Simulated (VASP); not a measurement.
# GaIr (Cmmm) in VASP: notebook

GaIr is run at these levels: PBEsol; tasks: single point.

Everything below comes from runs of VASP 6.6.1. Logs are shortened: lines on timing, memory, paths and dates and some standing lists are left out, and cuts for length are marked.

**1. The cell of the first run**

Symmetry: Cmmm, No. 65, orthorhombic system. Conventional cell: a = 4.238 Å, b = 4.259 Å, c = 3.004 Å, α = 90.00°, β = 90.00°, γ = 90.00°. Within 3.4 Å of Ga (site symmetry mmm) lie 8 Ir at 2.60 to 2.61 Å and 6 Ga at 3.00 Å. Ir (site symmetry mmm) has 8 Ga at 2.60 to 2.61 Å and 6 Ir at 3.00 Å within 3.4 Å.

**2. Single point, PBEsol (strain +0.0050 x Voigt [0, 0, 0, 1, 0, 0])**

Input file INCAR:

```
PREC     = Accurate       # precision mode
ENCUT    = 520            # plane-wave cutoff, eV
EDIFF    = 1E-6           # SCF threshold, eV
ISMEAR   = 0              # smearing method
SIGMA    = 0.15           # smearing width, eV
LREAL    = F              # projectors in reciprocal space
LASPH    = T              # aspherical terms in the spheres
NELM     = 80             # most SCF steps
ALGO     = Fast           # electronic algorithm
ISIF     = 2              # what is computed and relaxed
LWAVE    = F              # write WAVECAR
LCHARG   = F              # write CHGCAR
GGA      = PS             # functional
NBANDS   = 18             # bands
```

Input file KPOINTS:

```
regular mesh
0
Gamma
  16 16 16
```

Input file POSCAR:

```
GaIr
1.0
    3.0040000000      0.0000000000      0.0000000000
    0.0000000000      3.0040000000      0.0075100000
    0.0000000000      0.0075100000      3.0040000000
Ga Ir
1 1
Direct
    0.0000000000      0.0000000000      0.0000000000
    0.5000000000      0.5000000000      0.5000000000
```

Potentials or basis: VASP PAW PBE potentials, release 64 (Ga_d, Ir).

Command:

```console
cat potpaw_PBE.64/Ga_d/POTCAR potpaw_PBE.64/Ir/POTCAR > POTCAR
mpirun -np 1 vasp_std > vasp.out
```

OUTCAR:

```text
PREC = Accurate
   ENCUT = 520
   EDIFF = 1E-6
   ISMEAR = 0
   LREAL = F
   LASPH = T
   NELM = 80
   ISIF = 2
   GGA = PS

 ion  position               nearest neighbor table
   1  0.000  0.000  0.000-   2 2.60   2 2.60   2 2.60   2 2.60   2 2.61   2 2.61   2 2.61   2 2.61

   2  0.500  0.500  0.500-   1 2.60   1 2.60   1 2.60   1 2.60   1 2.61   1 2.61   1 2.61   1 2.61

  LATTYP: Found a base centered orthorhombic cell.
 ALAT       =     4.2376767975
 B/A-ratio  =     1.0050125313
 C/A-ratio  =     0.7088789786

  Lattice vectors:

 A1 = (   0.0000000000,  -0.0075100000,  -3.0040000000)
 A2 = (   0.0000000000,   3.0040000000,   0.0075100000)
 A3 = (   3.0040000000,   0.0000000000,   0.0000000000)

Analysis of symmetry for initial positions (statically):
=====================================================================
 Subroutine PRICEL returns:
 Original cell was already a primitive cell.

 Routine SETGRP: Setting up the symmetry group for a
 base centered orthorhombic supercell.

 Subroutine GETGRP returns: Found  8 space group operations
 (whereof  8 operations were pure point group operations)
 out of a pool of  8 trial point group operations.

The static configuration has the point symmetry D_2h.

Analysis of symmetry for dynamics (positions and initial velocities):
=====================================================================
 Subroutine PRICEL returns:
 Original cell was already a primitive cell.

 Routine SETGRP: Setting up the symmetry group for a
 base centered orthorhombic supercell.

 Subroutine GETGRP returns: Found  8 space group operations
 (whereof  8 operations were pure point group operations)
 out of a pool of  8 trial point group operations.

The dynamic configuration has the point symmetry D_2h.

 Subroutine INISYM returns: Found  8 space group operations
 (whereof  8 operations are pure point group operations),
 and found     1 'primitive' translations

----------------------------------------------------------------------------------------

                                     Primitive cell

  volume of cell :      27.1080

  direct lattice vectors                    reciprocal lattice vectors
     3.004000000  0.000000000  0.000000000     0.332889481  0.000000000  0.000000000
     0.000000000  3.004000000  0.007510000     0.000000000  0.332891561 -0.000832229
     0.000000000  0.007510000  3.004000000     0.000000000 -0.000832229  0.332891561

  length of vectors
     3.004000000  3.004009387  3.004009387     0.332889481  0.332892602  0.332892602

  position of ions in fractional coordinates (direct lattice)
     0.000000000  0.000000000  0.000000000
     0.500000000  0.500000000  0.500000000

  ion indices of the primitive-cell ions
   primitive index   ion index
                 1           1
                 2           2

----------------------------------------------------------------------------------------

 KPOINTS: regular mesh

Automatic generation of k-mesh.
 Grid dimensions read from file:
 generate k-points for:   16   16   16

 Generating k-lattice:

  Cartesian coordinates                     Fractional coordinates (reciprocal lattice)
     0.020805593  0.000000000  0.000000000     0.062500000  0.000000000  0.000000000
     0.000000000  0.020805723 -0.000052014     0.000000000  0.062500000  0.000000000
     0.000000000 -0.000052014  0.020805723     0.000000000  0.000000000  0.062500000

  Length of vectors
     0.020805593  0.020805788  0.020805788

  Shift w.r.t. Gamma in fractional coordinates (k-lattice)
     0.000000000  0.000000000  0.000000000

 Subroutine IBZKPT returns following result:
 ===========================================

 Found    657 irreducible k-points:

 Following reciprocal coordinates:
            Coordinates               Weight
  0.000000  0.000000  0.000000      1.000000
  0.062500  0.000000  0.000000      2.000000
  0.125000  0.000000  0.000000      2.000000
  0.187500  0.000000  0.000000      2.000000
  0.250000  0.000000  0.000000      2.000000
  0.312500  0.000000  0.000000      2.000000
[... 16 lines left out ...]
  0.250000  0.125000  0.000000      8.000000
  0.312500  0.125000  0.000000      8.000000
 [... further k-points ...]
   k-points           NKPTS =    657   k-points in BZ     NKDIM =    657   number of bands    NBANDS=     18
   number of dos      NEDOS =    301   number of ions     NIONS =      2
   total plane-waves  NPLWV =  13824
   dimension x,y,z NGX =    24 NGY =   24 NGZ =   24
   dimension x,y,z NGXF=    48 NGYF=   48 NGZF=   48
   ions per type =               1   1
   NGX,Y,Z   is equivalent  to a cutoff of  13.28, 13.28, 13.28 a.u.
   NGXF,Y,Z  is equivalent  to a cutoff of  26.56, 26.56, 26.56 a.u.
 SYSTEM =  unknown system
   PREC   = accura    normal or accurate (medium, high low for compatibility)
   ISTART =      0    job   : 0-new  1-cont  2-samecut
   ICHARG =      2    charge: 1-file 2-atom 10-const
   ISPIN  =      1    spin polarized calculation?
   LNONCOLLINEAR =      F non collinear calculations
   LSORBIT =      F    spin-orbit coupling
   LASPH  =      T    aspherical Exc in radial PAW
   ENCUT  =  520.0 eV  38.22 Ry    6.18 a.u.   5.59  5.59  5.59*2*pi/ulx,y,z
   NELM   =     80;   NELMIN=  2; NELMDL= -5     # of ELM steps
   EDIFF  = 0.1E-05   stopping-criterion for ELM
   LREAL  =      F    real-space projection
   EDIFFG = 0.1E-04   stopping-criterion for IOM
   NSW    =      0    number of steps for IOM
   IBRION =     -1    ionic relax: 0-MD 1-quasi-New 2-CG
   NFREE  =      0    steps in history (QN), initial steepest desc. (CG)
   ISIF   =      2    stress and relaxation
   ISYM   =      2    0-nonsym 1-usesym 2-fastsym
   POTIM  = 0.5000    time-step for ionic-motion
   TEBEG  =    0.0;   TEEND  =   0.0 temperature during run
   PSTRESS=    0.0 pullay stress
   NELECT =      22.0000    total number of electrons
   NUPDOWN=      -1.0000    fix difference up-down
   EMIN   =  10.00;   EMAX   =-10.00  energy-range for DOS
   EFERMI =   0.00;   METHOD = LEGACY
   ISMEAR =     0;   SIGMA  =   0.15  broadening in eV -4-tet -1-fermi 0-gaus
   EFERMI_NEDOS =   21; number of points for ismear=-14 and -15
   IALGO  =     68    algorithm
   IMIX   =      4    mixing-type and parameters
     AMIX     =   0.40;   BMIX     =  1.00
     AMIX_MAG =   1.60;   BMIX_MAG =  1.00
  volume/ion in A,a.u.               =      13.55        91.47
  Fermi-wavevector in a.u.,A,eV,Ry     =   1.527039  2.885685 31.726706  2.331847
  Thomas-Fermi vector in A             =   2.634990
   LORBIT       =      0    0 simple, 1 ext, 2 COOP (PROOUT), +10 PAW based schemes
   GGA     = PS    functional components
   LHFCALC =     F    Hartree Fock is set to
   AEXX    =    0.0000 exact exchange contribution
   IVDW    =     0    specifies the selected vdW correction
   LEPSILON=     F    determine dielectric tensor
   LRPA    =     F    only Hartree local field effects (RPA)
 non-spin polarized calculation
 RMM-DIIS sequential band-by-band and
 Gauss-broadening in eV      SIGMA  =   0.15
  energy-cutoff  :      520.00
  volume of cell :       27.11
 maximum number of plane-waves:       743
 NGX is ok and might be reduce to    24
   NGX = 11   NGY = 11   NGZ = 11

 number of electron      22.0000007 magnetization

 Free energy of the ion-electron system (eV)
  ---------------------------------------------------
  ext. energy  EPLUGINS =         0.00000000
  ---------------------------------------------------
  free energy    TOTEN  =       -13.98549276 eV

  energy without entropy =      -13.97807289  energy(sigma->0) =      -13.98178283

 E-fermi :  10.0696     XC(G=0): -13.6565

 val. band max:       10.0655684046   @ k =   0.4375  -0.3750   0.3750
 cond. band min:      10.1040796558   @ k =   0.5000   0.3750   0.2500
 fundamental gap:      0.0385112512
 Fermi energy:        10.0695664885

 k-point     1 :       0.0000    0.0000    0.0000
  band No.  band energies     occupation
      1      -5.5718      2.00000
      2      -5.5717      2.00000
      3      -5.3038      2.00000
      4      -5.3020      2.00000
      5      -5.3002      2.00000
      6      -3.0606      2.00000
[... 10 lines left out ...]
     17      22.6661      0.00000
     18      28.1776      0.00000

 k-point     2 :       0.0625    0.0000    0.0000
  band No.  band energies     occupation
      1      -5.5689      2.00000
      2      -5.5620      2.00000
      3      -5.3057      2.00000
      4      -5.3022      2.00000
      5      -5.3007      2.00000
      6      -2.9813      2.00000
[... 10 lines left out ...]
     17      22.9381      0.00000
     18      28.3089      0.00000

 k-point     3 :       0.1250    0.0000    0.0000
  band No.  band energies     occupation
      1      -5.5611      2.00000
      2      -5.5342      2.00000
      3      -5.3112      2.00000
      4      -5.3080      2.00000
      5      -5.2971      2.00000
      6      -2.7454      2.00000
[... 10 lines left out ...]
     17      23.8784      0.00000
     18      28.2876      0.00000

 k-point     4 :       0.1875    0.0000    0.0000
  band No.  band energies     occupation
      1      -5.5492      2.00000
      2      -5.4932      2.00000
      3      -5.3193      2.00000
      4      -5.3166      2.00000
      5      -5.2917      2.00000
      6      -2.3579      2.00000
[... 10 lines left out ...]
     17      25.4925      0.00000
     18      27.9666      0.00000

 k-point     5 :       0.2500    0.0000    0.0000
  band No.  band energies     occupation
      1      -5.5353      2.00000
      2      -5.4454      2.00000
      3      -5.3288      2.00000
      4      -5.3267      2.00000
      5      -5.2853      2.00000
      6      -1.8275      2.00000
[... 10 lines left out ...]
     17      26.8938      0.00000
     18      26.9484      0.00000

 k-point     6 :       0.3125    0.0000    0.0000
  band No.  band energies     occupation
      1      -5.5213      2.00000
      2      -5.3982      2.00000
      3      -5.3383      2.00000
      4      -5.3368      2.00000
      5      -5.2789      2.00000
      6      -1.1658      2.00000
[... 10 lines left out ...]
     17      25.5367      0.00000
     18      25.5851      0.00000

 k-point     7 :       0.3750    0.0000    0.0000
  band No.  band energies     occupation
      1      -5.5095      2.00000
      2      -5.3587      2.00000
      3      -5.3462      2.00000
      4      -5.3452      2.00000
      5      -5.2734      2.00000
      6      -0.3884      2.00000
[... 10 lines left out ...]
     17      24.0893      0.00000
     18      24.2032      0.00000

 k-point     8 :       0.4375    0.0000    0.0000
  band No.  band energies     occupation
      1      -5.5015      2.00000
      2      -5.3515      2.00000
      3      -5.3508      2.00000
      4      -5.3324      2.00000
      5      -5.2698      2.00000
      6       0.4824      2.00000
[... 10 lines left out ...]
     17      22.6775      0.00000
     18      22.7525      0.00000
[... 229 lines left out ...]
     17      23.8785      0.00000
     18      28.3015      0.00000

 k-point    20 :       0.0625    0.1250    0.0000
  band No.  band energies     occupation
      1      -5.5539      2.00000
      2      -5.5293      2.00000
      3      -5.3137      2.00000
      4      -5.3115      2.00000
      5      -5.2965      2.00000
      6      -2.6664      2.00000
[... 10 lines left out ...]
     17      23.7416      0.00000
     18      28.3952      0.00000

 k-point    21 :       0.1250    0.1250    0.0000
  band No.  band energies     occupation
      1      -5.5392      2.00000
      2      -5.5096      2.00000
      3      -5.3235      2.00000
      4      -5.3177      2.00000
      5      -5.2955      2.00000
      6      -2.4320      2.00000
[... 10 lines left out ...]
     17      23.6489      0.00000
     18      27.7009      0.00000

 k-point    22 :       0.1875    0.1250    0.0000
  band No.  band energies     occupation
      1      -5.5257      2.00000
      2      -5.4722      2.00000
      3      -5.3375      2.00000
      4      -5.3265      2.00000
      5      -5.2944      2.00000
      6      -2.0491      2.00000
[... 10 lines left out ...]
     17      25.0595      0.00000
     18      26.4602      0.00000

 k-point    23 :       0.2500    0.1250    0.0000
  band No.  band energies     occupation
      1      -5.5127      2.00000
      2      -5.4258      2.00000
      3      -5.3532      2.00000
      4      -5.3366      2.00000
      5      -5.2932      2.00000
      6      -1.5279      2.00000
[... 10 lines left out ...]
     17      24.8196      0.00000
     18      27.0039      0.00000

 k-point    24 :       0.3125    0.1250    0.0000
  band No.  band energies     occupation
      1      -5.5003      2.00000
      2      -5.3795      2.00000
      3      -5.3681      2.00000
      4      -5.3465      2.00000
      5      -5.2921      2.00000
      6      -0.8817      2.00000
[... 10 lines left out ...]
     17      23.3146      0.00000
     18      25.5250      0.00000

 [... further k-points ...]

------------------------ aborting loop because EDIFF is reached ----------------------------------------

  FORCE on cell =-STRESS in cart. coord.  units (eV):
  Direction    XX          YY          ZZ          XY          YZ          ZX
  --------------------------------------------------------------------------------------
  -------------------------------------------------------------------------------------
  Total        0.7748942      0.7750358      0.7750358      0.0000000     -0.0662885      0.0000000
  in kB       45.7989918     45.8073621     45.8073621      0.0000000     -3.9178875      0.0000000
  external PRESSURE =      45.8045720 kB  Pullay stress =       0.0000000 kB

 VOLUME and BASIS-vectors are now :
 -----------------------------------------------------------------------------
  energy-cutoff  :      520.00
  volume of cell :       27.11
      direct lattice vectors                 reciprocal lattice vectors
     3.004000000  0.000000000  0.000000000     0.332889481  0.000000000  0.000000000
     0.000000000  3.004000000  0.007510000     0.000000000  0.332891561 -0.000832229
     0.000000000  0.007510000  3.004000000     0.000000000 -0.000832229  0.332891561

 POSITION                                       TOTAL-FORCE (eV/Angst)
 -----------------------------------------------------------------------------------
      0.00000      0.00000      0.00000         0.000000      0.000000      0.000000
      1.50200      1.50575      1.50575         0.000000     -0.000000      0.000000
 -----------------------------------------------------------------------------------
    total drift:                                0.000000      0.000000     -0.000000

  FREE ENERGIE OF THE ION-ELECTRON SYSTEM (eV)
  ---------------------------------------------------
  free  energy   TOTEN  =       -13.9854927590 eV

  energy  without entropy=      -13.9780728914  energy(sigma->0) =      -13.98178283
```

Run time: 9 min. Hardware: 1 thread of Oxide Virtual Turin-like, shared host; peak memory 0.39 GiB.

What came out:

| Item | Value |
| --- | --- |
| Free energy | -13.9855 eV |
| Pressure | 4.6 GPa |
| Band gap on the k mesh | zero (bands 11 and 12 overlap by 0.75 eV) |

Levels at points of the mesh, in eV from the Fermi level:
```tsv
k point	band 9	band 10	band 11	band 12	band 13	band 14
(0.00, 0.00, 0.00)	-1.53	-1.52	-1.51	3.76	3.77	3.78
(0.50, 0.00, 0.00)	-3.78	-3.73	-1.47	0.21	8.69	10.97
(0.00, 0.50, 0.00)	-3.75	-3.75	-1.47	0.21	8.69	11.01
(0.50, 0.50, 0.00)	-3.58	-2.72	-2.72	-0.23	2.85	3.55
(0.00, 0.50, 0.50)	-3.55	-2.72	-2.72	-0.23	2.85	3.55
(0.50, 0.50, 0.50)	-1.72	-0.12	-0.12	3.38	3.42	3.46
```

Caveat: the cell differs from its parent crystal (strain +0.0050 x Voigt [0, 0, 0, 1, 0, 0]); the cell stands under pressure; the PAW data sets were made with another functional, which shifts forces and pressure a little; spin-orbit coupling is left out, which moves the levels of the heavy elements.

(Part 1 of 2 ends here.)

The gap in the log of VASP goes by the Fermi energy; the results here count the filled bands.